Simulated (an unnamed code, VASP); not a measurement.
# Cross-check of Ti (Titanium) between VASP and the unnamed code, part 2 of 2

One calculation is typed for both programs; each brings its own data sets. How far apart do they land? The cell is taken from a series of runs on this material, whose earlier steps may have relaxed, scaled, displaced or heated it; both programs get it as it stands.

VASP 6.6.1 and the unnamed code.

So far: The structure; VASP: zone-centre phonons, PBEsol.

## (3) the unnamed code: zone-centre phonons, PBEsol

Level of this step: the unnamed code beside VASP: Kohn-Sham DFT, plane waves, PBEsol (unnamed code).

The unnamed code runs on its PAW soft_1 files.

The same cell, functional, mesh and smearing now go to the unnamed code, which takes its cutoff from its data sets.

File input.yaml:

```yaml
crystal:
  lattice:
    - [2.8918327781, 0.0, 0.0]
    - [-1.445916389, 2.5044006494, 0.0]
    - [0.0, 0.0, 4.6346278106]
  atoms:
    - { symbol: Ti, position: [0.3333331254, 0.6666668746, 0.25] }
    - { symbol: Ti, position: [0.6666668746, 0.3333331254, 0.75] }
kpoints:
  mp_grid: { grid: [18, 18, 12] }
hamiltonian:
  xc: pbesol
  pseudopotentials: { kind: paw, paw: { folder: soft_1 }, xc_functional: pbe }
scf:
  occupations: { method: methfessel_paxton, width: 0.2 }
output:
  eigenvalues: true
phonons:
  method: dfpt
```

Started as:

```console
> dft run input.yaml --threads 4 --pin off --max-ram 10240MiB --backend cpu --events-out ev --progress --plain --runs-dir out
```

Numbers of over 12 decimals in the logs are rounded to 6 here.

Log:

```text
Warning: the atoms were moved onto the symmetric positions of the space group found under crystal.symmetry.tolerance 1.0e-5 (fractional; no operation is sought that the atoms, as they stand in a round, miss by more than twice it, and no atom is moved by as much as it), and the run uses the moved positions. Before a round's move an operation carried an atom to 1.80e-6 Å from where it should land, the largest such dist [...]
zone centre: on kpoints.mp_grid the ground state, and the responses unless they are solved on pairs of k-points, stand on 637 of the mesh's 3888 k-points, reduced under 4 symmetry operations, with k and −k counted as one. Each operation leaves every solved displacement unchanged or reverses it
Engine: dft, aarch64-unknown-linux-gnu
Pseudopotentials: kind: paw
Pseudopotential: Ti, paw, valence charge 12, recommended cutoff 420 eV (normal), soft_1/Ti.paw
Functional definition: PBEsol
  exchange = pbesol_x
  correlation = pbesol_c
Crystal: 2 atoms, lattice volume = 33.565 Å³
Basis set: ecut = 420 eV, 663 PW (Γ), exchange–correlation on 40×40×64 points (8 copies of the dense FFT grid, shifted against one another)
Bands: 16, of which v1, the nominal top of the filled ones, is band 12 counted from 1 (11 counted from 0)
Symmetry: 24 space group operations
k-points: 637 of 3888 (irreducible under 4 space group operations, time reversal used)
Non-local potential: Ti, projectors of the file, l = 0: 3, l = 1: 2, l = 2: 3, l = 3: 1
PAW form: soft (Blöchl's): semilocal exchange-correlation on the pseudo side does not see the compensation charge
PAW frozen core: Ti, regenerated for the run's functional, and the local potential with it (the file was generated under x = pbe(κ = 0.804, μ = 0.219515), c = pbe(β = 0.066725))
PAW one-centre angular grid: Ti, 590 points (default); XC on 64 Gauss nodes
Initial density: superposition of atomic densities (chi_scale 0.1, normalization cell)
Initial wavefunctions: pseudopotential atomic-orbital guess
Functional: x = pbesol(κ = 0.804, μ = 0.123457), c = pbesol(β = 0.046)
SCF iter   1: F=—  HF=-4948.269861 eV  |F-HF|=—  |Δ(HF+E_count)|=         —  Δρ=6.43e-2  dr2=1.42e0  ethr=3.10e-3  ⟨swp⟩=4.3  Hψ=89114  notcnv=0
automatic band count: the SCF goes on with 20 bands, as 16 were too few: they end inside the smearing window of the response
preconditioner: auto → none  [metal: Δε(μ)=0.009 eV  Ē_g=4.711 eV  σ=0.200 eV  W_gap=0.04  n_scr=8 (ndim 8)  ℏωp=18.1 eV  f_vac=0.000  D(μ)=1.56/eV (n_scr^D=22)  sad-step TF]
SCF iter   2: F=—  HF=-4947.954273 eV  |F-HF|=—  |Δ(HF+E_count)|=   3.16e-1  S|Δr|=    0.00e0  Δρ=3.67e-2  dr2=4.88e-1  ethr=3.10e-3  ⟨swp⟩=2.0  Hψ=21440  notcnv=0  defer=891
SCF iter   3: F=—  HF=-4947.797118 eV  |F-HF|=—  |Δ(HF+E_count)|=   1.57e-1  S|Δr|=    0.00e0  Δρ=1.47e-3  dr2=3.41e-4  ethr=2.03e-3  ⟨swp⟩=2.8  Hψ=21887  notcnv=0  defer=891
SCF iter   4: F=—  HF=-4947.797181 eV  |F-HF|=—  |Δ(HF+E_count)|=   6.36e-5  S|Δr|=    0.00e0  Δρ=1.24e-4  dr2=3.19e-6  ethr=1.42e-6  ⟨swp⟩=2.3  Hψ=22291  notcnv=0  defer=849
SCF iter   5: F=—  HF=-4947.797187 eV  |F-HF|=—  |Δ(HF+E_count)|=   5.90e-6  S|Δr|=    0.00e0  Δρ=6.43e-5  dr2=1.01e-6  ethr=1.33e-8  ⟨swp⟩=2.0  Hψ=19885  notcnv=0  defer=849
SCF iter   6: F=—  HF=-4947.797188 eV  |F-HF|=—  |Δ(HF+E_count)|=   3.88e-7  S|Δr|=    0.00e0  Δρ=1.02e-5  dr2=1.96e-8  ethr=4.23e-9  ⟨swp⟩=2.9  Hψ=19496  notcnv=0  defer=849
SCF iter   7: F=—  HF=-4947.797188 eV  |F-HF|=—  |Δ(HF+E_count)|=   7.98e-9  S|Δr|=    0.00e0  Δρ=1.01e-6  dr2=2.54e-10  ethr=8.15e-11  ⟨swp⟩=3.0  Hψ=20523  notcnv=0  defer=849
SCF iter   8: F=-4947.797188 eV  HF=-4947.797188 eV  |F-HF|=1.82e-12  |Δ(HF+E_count)|=  1.11e-10  S|Δr|=    0.00e0  Δρ=4.26e-8  dr2=1.87e-13  ethr=1.00e-12  ⟨swp⟩=8.9  Hψ=50942  notcnv=0
SCF 1 converged in 8 iterations: F = -4947.797188 eV  dr2 = 1.87e-13
  greatest PAW one-centre occupation: 0.999 electrons in one spin orbital (limit 2), on the Ti atom at site 1 (counted from 0), in its partial waves of l = 0
DFPT response loops at Γ: preconditioner auto → Kerker (q_TF=auto, 2.580 Å⁻¹) (partly filled bands, converged f_vac=0.000); β = 1.00, the filter's whole step (`scf.mixing.beta` (0.50) is not read by the response loops under this deck's `scf.mixing.preconditioner`; to damp them name `kerker` or `kerker_dos`, under which they read `scf.mixing.beta`, and type it under 1.00, their step now; both keys bind the ground state too); Broyden in place of MSR1
SCF converged after 8 iterations
Stability not checked: this state was not tested for a lower state beside it, because cold or Methfessel-Paxton smearing, or corrected tetrahedra, fill the levels in a way that the test cannot read (fill_not_monotonic; see scf.lower_state_search)
Free energy (F): -4947.797188 eV
Harris-Foulkes:  -4947.797188 eV  (|F-HF|=1.82e-12)
Internal energy: -4947.801984 eV  (E = F + TS)
E sigma→0 (E₀):  -4947.798387 eV
Entropy (-TS):   0.004796 eV (2.398 meV/atom)
Fermi energy:    13.715632 eV
Step filling:    the computed levels leave a gap of 0.0039 eV = 0.0 smearing widths at the electron count; against every level under it full and every level over it empty, smearing changes F+E_penalty+E_count by +2.115 meV and its σ→0 estimate by +0.916 meV
--- Per-component energies (eV) ---
  E_band       = -303.812609
  E_kinetic    = 563.327857
  E_local      = -1708.472421  (includes V_loc(G=0)·N_el)
  E_nonlocal   = 123.791473
  E_hartree    = 677.730901
  E_xc         = -230.777397
  E_vxc        = -290.339301  (∫ρ·V_xc dr)
  E_paw        = -2034.710410  (= ΣΔE_a)
  E_vpaw       = -347.581866  (= ΣTr[D̂ρ^β])
  E_aug_tail   = -0.000163  (compensation charges beyond the density's cutoff)
  E_ewald      = -2338.970595
  E_core_change = 0.278769  (= ΣΔE_core)
  E_smearing   = 0.004796  (= −TS)
  E_closure    = -0.000000  (closes the sum)
  Σ components = -4947.797188   (vs F -4947.797188, Δ=0.00e0)
--- Band table (eV; the first three rows and the last of 637) ---
  k-point 0: bands = [... 8 lower, 7.4445, 10.9250, 14.4590, 14.5163, 14.5163, 14.5512, 15.0240, 15.0240, ... 4 higher]
  k-point 1: bands = [... 8 lower, 7.5043, 10.8981, 14.3545, 14.4877, 14.4877, 14.5178, 14.9917, 14.9917, ... 4 higher]
  k-point 2: bands = [... 8 lower, 7.6810, 10.8023, 14.1027, 14.4214, 14.4278, 14.4278, 14.9038, 14.9038, ... 4 higher]
  k-point 636: bands = [... 8 lower, 11.6423, 11.6423, 13.1209, 13.1209, 13.6189, 13.6189, 15.3276, 15.3276, ... 4 higher]
--- Phonons (Γ-DFPT): 2 representative perturbations + reference, on 637 of 3888 k-points (Σ response iterations 6) ---
  k mesh reduced under 4 symmetry operations, with k and −k counted as one. Each operation leaves every solved displacement unchanged or reverses it
  ASR residual: 1.342e-5 → 0.000e0 eV/Å²; symmetrization residual: 3.762e-10 eV/Å²
  ASR residual per site (eV/Å²): 1.34e-5 1.34e-5
  Γ frequencies (cm⁻¹): 0.00 0.00 0.00 125.95 125.95 183.61
  non-analytic LO–TO correction: not included (Born effective charges unavailable; polar crystals: no LO–TO splitting at Γ)
```

Elapsed: 21 s, on 4 threads of Arm Neoverse V2, shared host; peak memory 1.4 GiB.

Reading the cycles: dr2 is the Hartree energy of the density residual (eV), the measure of convergence; HF is the Harris–Foulkes estimate of the energy, which meets the free energy F at convergence.

## (4) Differences

Known differences besides the potentials themselves: the cutoff is 420 eV in the unnamed code and 500 eV in VASP; the unnamed code makes its cores anew for this functional, VASP keeps those of its PBE data sets. Total energies have different zeros and are not compared.

Compared:

```tsv
quantity	unnamed code	VASP	difference
optical mode 1 to 2 (cm⁻¹)	126.0	125.4	+0.40 %
optical mode 3 (cm⁻¹)	183.6	184.2	-0.32 %
```

Modes are paired by rising frequency, not by their patterns, so a pair may set unlike modes beside each other; they are those without the splitting of longitudinal modes.

## (5) What came out

```
r.m.s. difference of the optical zone-centre modes, each program's sorted by frequency (zone-centre phonons, PBEsol) : 0.53 cm⁻¹
```

In words: The r.m.s. difference of the optical zone-centre modes, each program's sorted by frequency is 0.53 cm⁻¹ (zone-centre phonons, PBEsol). How closely two codes agree says nothing of how well the functional describes the real material.

[Lines on the potential files, build, host, timing and source positions are cut from VASP's logs without a mark.]

[Logs are printed without paths, hosts, clocks, repeated set-up lines and the standing remarks that a program may print on its own settings, such as how far it seeks lower states.]

[Hosts, paths, dates, database ids (printed as entryN), source tags and the programs' standing remarks are cut or masked in the printed files.]

[VASP runs that did not converge can be left out without a line of their own.]
